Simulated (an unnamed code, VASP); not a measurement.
## GaP: VASP beside the unnamed code

One calculation is typed for both programs; each brings its own data sets. How far apart do they land? The cell is taken from a series of runs on this material, whose earlier steps may have relaxed, scaled, displaced or heated it; both programs get it as it stands.

Calculated with the unnamed code; plane waves, with VASP 6.6.1 beside it; LDA.

### 1. Set-up

It takes space group I-4m2 (No. 119, tetragonal). The conventional cell has a = 3.774 Å, b = 3.774 Å, c = 5.439 Å, α = 90.00°, β = 90.00°, γ = 90.00°. P has 4 Ga at 2.33 Å nearest. Nearest to Ga lie 4 P at 2.33 Å. Farther neighbours are not listed.

### 2. The unnamed code: zone-centre phonons, LDA

The unnamed code runs on its PAW soft_1 files.

Second derivatives magnify differences that forces hide, and they need a tight electronic threshold.

Contents of input.yaml:

```yaml
crystal:
  lattice:
    - [0.0, 2.6687486545, 2.719740275]
    - [2.6687486545, 0.0, 2.719740275]
    - [2.6687486545, 2.6687486545, 0.0]
  atoms:
    - { symbol: P, position: [0.75, 0.75, 0.75] }
    - { symbol: Ga, position: [0.0, 0.0, 0.0] }
kpoints:
  mp_grid: { grid: [12, 12, 12] }
hamiltonian:
  xc: lda
  pseudopotentials: { kind: paw, paw: { folder: soft_1 }, xc_functional: pbe }
scf:
  occupations: { method: fixed }
output:
  eigenvalues: true
phonons:
  method: dfpt
  dielectric: true
  rigid_motions: translations
```

On the command line:

```console
> dft run input.yaml --threads 4 --pin off --max-ram 10240MiB --backend cpu --events-out ev --progress --plain --runs-dir out
```

Numbers of over 12 decimals in the logs are rounded to 6 here.

The program printed:

```text
Engine: dft, x86_64-unknown-linux-gnu
Pseudopotentials: kind: paw
Pseudopotential: P, paw, valence charge 5, recommended cutoff 420 eV (normal), soft_1/P.paw
Pseudopotential: Ga, paw, valence charge 13, recommended cutoff 420 eV (normal), soft_1/Ga.paw
Functional definition: SPW92
  exchange = slater_x
  correlation = pw_c
Crystal: 2 atoms, lattice volume = 38.741 Å³
Basis set: ecut = 420 eV, 741 PW (Γ), exchange–correlation on 54×54×54 points (8 copies of the dense FFT grid, shifted against one another)
Bands: 13, of which v1, the nominal top of the filled ones, is band 9 counted from 1 (8 counted from 0)
Symmetry: 8 space group operations
k-points: 868 of 1728 (irreducible under 1 space group operation, time reversal used)
Non-local potential: P, projectors of the file, l = 0: 2, l = 1: 2, l = 2: 1
Non-local potential: Ga, projectors of the file, l = 0: 2, l = 1: 2, l = 2: 3, l = 3: 1
PAW form: soft (Blöchl's): semilocal exchange-correlation on the pseudo side does not see the compensation charge
PAW frozen core: P, regenerated for the run's functional, and the local potential with it (the file was generated under x = pbe(κ = 0.804, μ = 0.219515), c = pbe(β = 0.066725))
PAW frozen core: Ga, regenerated for the run's functional, and the local potential with it (the file was generated under x = pbe(κ = 0.804, μ = 0.219515), c = pbe(β = 0.066725))
PAW one-centre angular grid: P, 110 points (default); XC on 64 Gauss nodes
PAW one-centre angular grid: Ga, 590 points (default); XC on 64 Gauss nodes
Initial density: superposition of atomic densities (chi_scale 0.1, normalization cell, long waves kept (reshape's long-wave potential 0.00 eV rms))
Initial wavefunctions: pseudopotential atomic-orbital guess
Functional: x = slater, c = lda
SCF iter   1: F=—  HF=-4433.968159 eV  |F-HF|=—  |Δ(HF+E_count)|=         —  Δρ=4.54e-2  dr2=6.75e-1  ethr=3.10e-3  ⟨swp⟩=5.0  Hψ=60900  notcnv=0  defer=1661
preconditioner: auto → none  [insulator: Δε(μ)=1.735 eV  Ē_g=15.558 eV  n_scr=14 (ndim 8)  ℏωp=25.3 eV  f_vac=0.000  ε∞_Penn≈3.6]
SCF iter   2: F=—  HF=-4433.786993 eV  |F-HF|=—  |Δ(HF+E_count)|=   1.81e-1  Δρ=2.04e-2  dr2=9.10e-2  ethr=3.10e-3  ⟨swp⟩=2.1  Hψ=20744  notcnv=0  defer=1616
SCF iter   3: F=—  HF=-4433.773074 eV  |F-HF|=—  |Δ(HF+E_count)|=   1.39e-2  Δρ=5.15e-3  dr2=9.93e-3  ethr=5.05e-4  ⟨swp⟩=3.0  Hψ=20806  notcnv=0  defer=1702
SCF iter   4: F=—  HF=-4433.769378 eV  |F-HF|=—  |Δ(HF+E_count)|=   3.70e-3  Δρ=2.37e-3  dr2=7.86e-4  ethr=5.51e-5  ⟨swp⟩=2.9  Hψ=21985  notcnv=0  defer=1735
SCF iter   5: F=—  HF=-4433.769037 eV  |F-HF|=—  |Δ(HF+E_count)|=   3.41e-4  Δρ=5.44e-4  dr2=4.26e-5  ethr=4.37e-6  ⟨swp⟩=2.0  Hψ=20833  notcnv=0  defer=1735
SCF iter   6: F=—  HF=-4433.769038 eV  |F-HF|=—  |Δ(HF+E_count)|=   4.55e-7  Δρ=2.99e-5  dr2=2.09e-7  ethr=2.37e-7  ⟨swp⟩=2.4  Hψ=13970  notcnv=0  defer=1141
SCF iter   7: F=—  HF=-4433.769038 eV  |F-HF|=—  |Δ(HF+E_count)|=   8.44e-8  Δρ=6.01e-6  dr2=6.86e-9  ethr=1.16e-9  ⟨swp⟩=2.0  Hψ=19096  notcnv=0  defer=600
SCF iter   8: F=-4433.769038 eV  HF=-4433.769038 eV  |F-HF|=1.27e-11  |Δ(HF+E_count)|=  4.84e-10  Δρ=2.56e-7  dr2=1.12e-11  ethr=1.00e-12  ⟨swp⟩=8.1  Hψ=87938  notcnv=0
SCF 1 converged in 8 iterations: F = -4433.769038 eV  dr2 = 1.12e-11
  greatest PAW one-centre occupation: 0.994 electrons in one spin orbital (limit 2), on the Ga atom at site 1 (counted from 0), in its partial waves of l = 2
NSCF: frozen V_eff on 3 k-points
DFPT response loops at Γ: preconditioner auto → none (the input reference at scf.mixing.eps_inf says where Resta's filter doesn't serve); β = 0.50; Broyden in place of MSR1
── the response to a field inside a basis, on 12×12×12 k-points: an SCF that follows is theirs, and a resumed run solves both again ──
Bands: 10, of which v1, the nominal top of the filled ones, is band 9 counted from 1 (8 counted from 0)
k-points: 468 of 1728 (irreducible under 2 space group operations, time reversal used)
Initial density: handed on by an earlier stage of this run
Initial wavefunctions: pseudopotential atomic-orbital guess (no wavefunctions were taken with the density)
Eigensolver: Dense (468 Hₖ)
SCF iter   1: F=—  HF=-4433.768599 eV  |F-HF|=—  |Δ(HF+E_count)|=         —  Δρ=1.33e-4  dr2=2.43e-6  ethr=1.00e-1
preconditioner: auto → none  [insulator: Δε(μ)=1.375 eV  Ē_g=13.305 eV  n_scr=14 (ndim 8)  ℏωp=25.3 eV  f_vac=0.003  ε∞_Penn≈4.6]
SCF iter   2: F=—  HF=-4433.768598 eV  |F-HF|=—  |Δ(HF+E_count)|=   8.35e-7  Δρ=9.93e-5  dr2=1.52e-6  ethr=1.35e-8
SCF iter   3: F=—  HF=-4433.768599 eV  |F-HF|=—  |Δ(HF+E_count)|=   2.47e-7  Δρ=2.54e-5  dr2=2.28e-7  ethr=8.46e-9
SCF iter   4: F=-4433.768598 eV  HF=-4433.768598 eV  |F-HF|=2.29e-9  |Δ(HF+E_count)|=   2.94e-7  Δρ=3.31e-6  dr2=3.00e-9  ethr=1.27e-9
SCF 1 converged in 4 iterations: F = -4433.768598 eV  dr2 = 3.00e-9
DFPT response loops at Γ: mixed as the last ones told, above
WARN: field response: ε∞ stands inside a basis, on 12×12×12 points; the force constants stand on the 12×12×12 k-mesh, whose period is 13.03 times the interband length at k = (0.0000, 0.0000, 0.0000), direct gap 1.934 eV, under 14: take them and everything formed from them as unconverged, and compare with a denser kpoints.mp_grid
SCF converged after 8 iterations
Free energy (F): -4433.769038 eV
Harris-Foulkes:  -4433.769038 eV  (|F-HF|=1.27e-11)
Internal energy: -4433.769038 eV  (E = F + TS)
E sigma→0 (E₀):  -4433.769038 eV
Fermi energy:    7.430198 eV
--- Per-component energies (eV) ---
  E_band       = -56.493767
  E_kinetic    = 182.475120
  E_local      = -1651.124540  (includes V_loc(G=0)·N_el)
  E_nonlocal   = -57.218247
  E_hartree    = 1003.543501
  E_xc         = -136.132295
  E_vxc        = -118.821758  (∫ρ·V_xc dr)
  E_paw        = -2445.103724  (= ΣΔE_a)
  E_vpaw       = -418.891055  (= ΣTr[D̂ρ^β])
  E_aug_tail   = -0.000222  (compensation charges beyond the density's cutoff)
  E_ewald      = -1332.054464
  E_core_change = 1.845833  (= ΣΔE_core)
  E_smearing   = -0.000000  (= −TS)
  E_closure    = -0.000000  (closes the sum)
  Σ components = -4433.769038   (vs F -4433.769038, Δ=0.00e0)
--- Band table (eV; the first three rows and the last of 868) ---
  k-point 0: bands = [... 5 lower, -5.4633, 7.3157, 7.4302, 7.4302, 9.3640, 11.1560, 11.1560, 11.1970]
  k-point 1: bands = [... 5 lower, -5.3673, 6.4622, 7.2315, 7.3134, 9.8254, 11.3353, 11.3391, 11.4297]
  k-point 2: bands = [... 5 lower, -5.0859, 4.9152, 6.9377, 7.0411, 9.8279, 11.7462, 11.7501, 12.4463]
  k-point 867: bands = [... 5 lower, -3.2334, 0.4238, 6.1136, 6.2795, 9.0205, 11.9408, 12.0835, 15.5233]
--- Phonons (Γ-DFPT): 4 representative perturbations + reference, on 868 of 1728 k-points (Σ response iterations 12) ---
  k mesh reduced under 1 symmetry operation, with k and −k counted as one. Each operation leaves every solved perturbation unchanged. A smaller set is not considered because the run solves the response to a homogeneous field
  ASR residual: 9.796e-5 → 0.000e0 eV/Å²; symmetrization residual: 2.648e-6 eV/Å²
  ASR residual per site (eV/Å²): 9.80e-5 7.97e-5
  Γ frequencies (cm⁻¹): 0.00 0.00 0.00 369.40 369.40 370.71
  ε∞ (high-frequency dielectric tensor):
       10.503020     0.000000     0.000000
        0.000000    10.503020     0.000000
        0.000000     0.000000    10.701868
  ε⁰ (static dielectric tensor: ions relaxed, cell fixed):
       12.243409    -0.000000     0.000000
       -0.000000    12.243409     0.000000
        0.000000     0.000000    12.573351
  ε⁰ − ε∞ (ionic part):
        1.740390    -0.000000     0.000000
       -0.000000     1.740390    -0.000000
        0.000000    -0.000000     1.871482
  softest optical mode at Γ: 369.40 cm⁻¹; the repairs (sum rule, projections) moved no ω² at Γ by more than (1.00 cm⁻¹)²
  Born effective charges Z* (e; rows j = field, columns β = displacement):
    site 0:
        -2.00249    0.00000    0.00000
         0.00000   -2.00249   -0.00000
        -0.00000   -0.00000   -2.08394
    site 1:
         2.00249   -0.00000    0.00000
        -0.00000    2.00249    0.00000
         0.00000    0.00000    2.08394
  Z* charge neutrality: 2.418e-4 e pre-enforcement
  solved inside a basis spanned on kpoints, on 12×12×12 k-points, its susceptibility summed on 16×16×16: ε∞ is read to err by 3.0e-2, Z* by 1.4e-2 e (field_mesh: kpoints solves on kpoints); Z* is corrected for what the basis lacks
  optical modes at Γ without the LO–TO term, one row a degenerate level:
      ω (cm⁻¹)  modes    IR ((D/Å)²/amu)
        369.40      2             8.6274
        370.71      1             4.6717
  optical modes at Γ + LO–TO along q̂ = [1.0000, 0.0000, 0.0000]:
      ω (cm⁻¹)  modes    IR ((D/Å)²/amu)
        369.40      1             4.3137
        370.71      1             4.6717
        398.83      1             4.3137
  optical modes at Γ + LO–TO along q̂ = [0.0000, 1.0000, 0.0000]:
      ω (cm⁻¹)  modes    IR ((D/Å)²/amu)
        369.40      1             4.3137
        370.71      1             4.6717
        398.83      1             4.3137
  optical modes at Γ + LO–TO along q̂ = [0.0000, 0.0000, 1.0000]:
      ω (cm⁻¹)  modes    IR ((D/Å)²/amu)
        369.40      2             8.6274
        401.82      1             4.6717
```

The job ended after 55 s (4 threads of Intel Xeon 6975P-C (Granite Rapids), shared host; peak memory 1.8 GiB).

[end of part 1 of 2]

[Lines on the potential files, build, host, timing and source positions are cut from VASP's logs without a mark.]

[Logs are printed without paths, hosts, clocks, repeated set-up lines and the standing remarks that a program may print on its own settings, such as how far it seeks lower states.]

[Hosts, paths, dates, database ids (printed as entryN), source tags and the programs' standing remarks are cut or masked in the printed files.]

[VASP runs that did not converge can be left out without a line of their own.]
